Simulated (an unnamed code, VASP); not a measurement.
# ZnS: VASP beside the unnamed code, part 2 of 2

One calculation is typed for both programs; each brings its own data sets. How far apart do they land? The structure shown is the end of the unnamed-code relaxation below.

VASP 6.6.1 and the unnamed code.

So far. Step 3 (VASP: single point, PBE, pair 1): The run ends at a pressure of 1.10 GPa, with forces up to 4.5e-4 eV/Å.

### Step 6. VASP: single point, PBE, pair 2 (continued)

Level of this step: PBE; plane waves and PAW (S, Zn) (VASP).

Numbers of over 12 decimals in the logs are rounded to 6 here.

Parts of OUTCAR (step 6):

```text
  Total        0.5123440      0.5123440      0.0404418      0.4745257      0.0000000      0.0000000
  in kB       20.7367640     20.7367640      1.6368523     19.2060953      0.0000000      0.0000000
  external PRESSURE =      14.3701268 kB  Pullay stress =       0.0000000 kB

 POSITION                                       TOTAL-FORCE (eV/Angst)
 -----------------------------------------------------------------------------------
      2.61296      2.61296      0.01969         0.000000      0.000000      0.001163
      3.91944      3.91944      4.15652        -0.000000     -0.000000     -0.001163
 -----------------------------------------------------------------------------------
    total drift:                               -0.000002     -0.000002     -0.000173

  FREE ENERGIE OF THE ION-ELECTRON SYSTEM (eV)
  ---------------------------------------------------
  free  energy   TOTEN  =        -6.8324267018 eV

  energy  without entropy=       -6.8324267018  energy(sigma->0) =       -6.83242670

[... 1 part as in an earlier step ...]

[... 2 further parts left out ...]
[key lines of the parts left out:]
E-fermi :   3.1939
```

The run ends at a pressure of 1.44 GPa, with forces up to 0.0012 eV/Å.

### Step 7. Comparison

The two programs side by side:

```tsv
quantity	unnamed code	VASP	difference
pressure (GPa)	1.28	1.44	-0.15
gap on the k mesh (eV)	1.886	1.894	-0.008
```

A gap on the mesh is an upper bound, since the band edges may lie between its points.

### Step 8. The unnamed code: relaxation, PBE

This run makes the geometry at which the two programs are then compared. The cell compared in this pair holds 40.15 Å³, against 39.59 Å³ for the pair before.

The structure compared here is the end of the unnamed-code relaxation.

The input, input.yaml:

```yaml
crystal:
  lattice:
    - [-0.0136091543, 2.7082217011, 2.7218308553]
    - [2.7082217011, -0.0136091543, 2.7218308553]
    - [2.6946125468, 2.6946125468, 0.0]
  atoms:
    - { symbol: S, position: [0.0, 0.0, 0.0] }
    - { symbol: Zn, position: [0.75, 0.75, 0.75] }
  conventional_axes: [[0, 0, 1], [1, -1, 0], [1, 1, -1]]
kpoints:
  mp_grid: { grid: [12, 12, 12] }
hamiltonian:
  xc: pbe
  pseudopotentials: { kind: paw, paw: { folder: soft_1 } }
scf:
  occupations: { method: fixed }
output:
  forces: true
  stress: true
  eigenvalues: true
relax:
  adjacent_minimum: "off"
  f_tol: 0.001
  max_steps: 60
  cell: { stress_tol: 0.01, fix: [a, angles] }
```

Command:

```sh
dft run input.yaml --threads 4 --pin off --max-ram 10240MiB --backend cpu --events-out ev --progress --plain --runs-dir out
```

The program printed:

```text
[...]
Crystal: 2 atoms, lattice volume = 39.925 Å³
Basis set: ecut = 420 eV, 749 PW (Γ), exchange–correlation on 54×54×54 points (8 copies of the dense FFT grid, shifted against one another)
Bands: 13, of which v1, the nominal top of the filled ones, is band 9 counted from 1 (8 counted from 0)
Symmetry: 4 space group operations
[...]
k-points: 280 of 1728 (time reversal used)
[...]
--- Relaxed structure (4 steps of the walk, 4 accepted, 1 SCFs on fresh bases) ---
[...]
cell:  # Å, volume = 40.1516 Å³
    - [-0.013365, 2.707978, 2.737749]
    - [2.707978, -0.013365, 2.737749]
    - [2.6946125468, 2.6946125468, -1.2856108390845106e-18]
  atoms:
    - { symbol: S, position: [0.000843735, 0.000843735, -0.000843735] }
    - { symbol: Zn, position: [0.749156, 0.749156, 0.750844] }
[key lines of the parts left out:]
SCF converged after 7 iterations
Free energy (F): -4222.734999 eV
Fermi energy:    5.583894 eV
P = ⅓ Tr σ = 0.3054 GPa (3.054 kbar)
```

Elapsed: 20 s, on 4 threads of Intel Xeon Platinum 8259CL at 2.50GHz (Skylake/Cascade Lake), shared host; peak memory 0.54 GiB.

### Step 9. VASP: single point, PBE, pair 3

The same cell, functional and mesh now go to VASP, with its own data sets.

The input, INCAR:

```
SYSTEM = ZnS
PREC = Accurate
ENCUT = 500
EDIFF = 1E-06
NELM = 120
ISMEAR = 0
SIGMA = 0.01
LREAL = .FALSE.
ALGO = Normal
GGA = PE
NBANDS = 15
LORBIT = 11
LWAVE = .FALSE.
LCHARG = .FALSE.
ISIF = 2
LASPH = .TRUE.
GGA_COMPAT = .FALSE.
EFERMI = MIDGAP
KPAR = 2
```

The input, POSCAR:

```
ZnS
1.0
   -0.0133649934      2.7079775402      2.7377491023
    2.7079775402     -0.0133649934      2.7377491023
    2.6946125468      2.6946125468      0.0000000000
S Zn
1 1
Direct
    0.0008437348      0.0008437348      0.9991562652
    0.7491562652      0.7491562652      0.7508437348
```

The input, KPOINTS:

```
Automatic mesh
0
Gamma
12 12 12
0 0 0
```

PAW data sets: S and Zn (PBE family, release 64).

Command:

```sh
mpirun -np 2 vasp_std
```

The program printed:

```text
[... set-up lines as in an earlier step ...]
 entering main loop
       N       E                     dE             d eps       ncg     rms          rms(c)
DAV:   1     0.812210243997E+02    0.81221E+02   -0.84395E+03  8400   0.137E+03
DAV:   2    -0.195052500960E+01   -0.83172E+02   -0.77881E+02  9499   0.260E+02
DAV:   3    -0.722293549702E+01   -0.52724E+01   -0.52456E+01 10605   0.628E+01
DAV:   4    -0.727758304091E+01   -0.54648E-01   -0.54628E-01 10073   0.673E+00
[...]
DAV:  10    -0.685105826979E+01   -0.16805E-03   -0.19460E-04  9745   0.143E-01    0.488E-02
DAV:  11    -0.685105561884E+01    0.26510E-05   -0.32504E-05 10668   0.904E-02    0.622E-03
DAV:  12    -0.685105651325E+01   -0.89441E-06   -0.37064E-06  9694   0.228E-02
   1 F= -.68510565E+01 E0= -.68510565E+01  d E =0.000000E+00
```

From OUTCAR (step 9):

```text
  Total        0.1516159      0.1516159      0.0376155      0.1146273      0.0000000      0.0000000
  in kB        6.0499539      6.0499539      1.5009788      4.5739922      0.0000000      0.0000000
  external PRESSURE =       4.5336289 kB  Pullay stress =       0.0000000 kB

 POSITION                                       TOTAL-FORCE (eV/Angst)
 -----------------------------------------------------------------------------------
      2.69461      2.69461      0.00462        -0.000000     -0.000000      0.000339
      4.04192      4.04192      4.10200         0.000000      0.000000     -0.000339
 -----------------------------------------------------------------------------------
    total drift:                                0.000001      0.000001     -0.000363

  FREE ENERGIE OF THE ION-ELECTRON SYSTEM (eV)
  ---------------------------------------------------
  free  energy   TOTEN  =        -6.8510565133 eV

  energy  without entropy=       -6.8510565133  energy(sigma->0) =       -6.85105651

[... 1 part as in an earlier step ...]

[... 2 further parts left out ...]
[key lines of the parts left out:]
E-fermi :   2.9820
```

The run ends at a pressure of 0.45 GPa, with forces up to 3.4e-4 eV/Å.

### Step 10. Side by side

The two programs side by side:

```tsv
quantity	unnamed code	VASP	difference
pressure (GPa)	0.31	0.45	-0.15
gap on the k mesh (eV)	1.989	1.997	-0.008
```

A gap on the mesh is an upper bound, since the band edges may lie between its points.

### Step 11. Results

```yaml
difference_in_gap_on_the_k_mesh_single_point_pbe_pair_1: -0.0080 eV
difference_in_gap_on_the_k_mesh_single_point_pbe_pair_2: -0.0083 eV
difference_in_gap_on_the_k_mesh_single_point_pbe_pair_3: -0.0075 eV
```

What this shows: The difference in gap on the k mesh is -0.0083 eV (single point, PBE, pair 2), within the 0.08 eV picked in this series as the mark of a large difference. 13 further pairs of this series are not shown here. How closely two codes agree says nothing of how well the functional describes the real material.

[Lines on the potential files, build, host, timing and source positions are cut from VASP's logs without a mark.]

[Logs are printed without paths, hosts, clocks, repeated set-up lines and the standing remarks that a program may print on its own settings, such as how far it seeks lower states.]

[Hosts, paths, dates, database ids (printed as entryN), source tags and the programs' standing remarks are cut or masked in the printed files.]

[VASP runs that did not converge can be left out without a line of their own.]
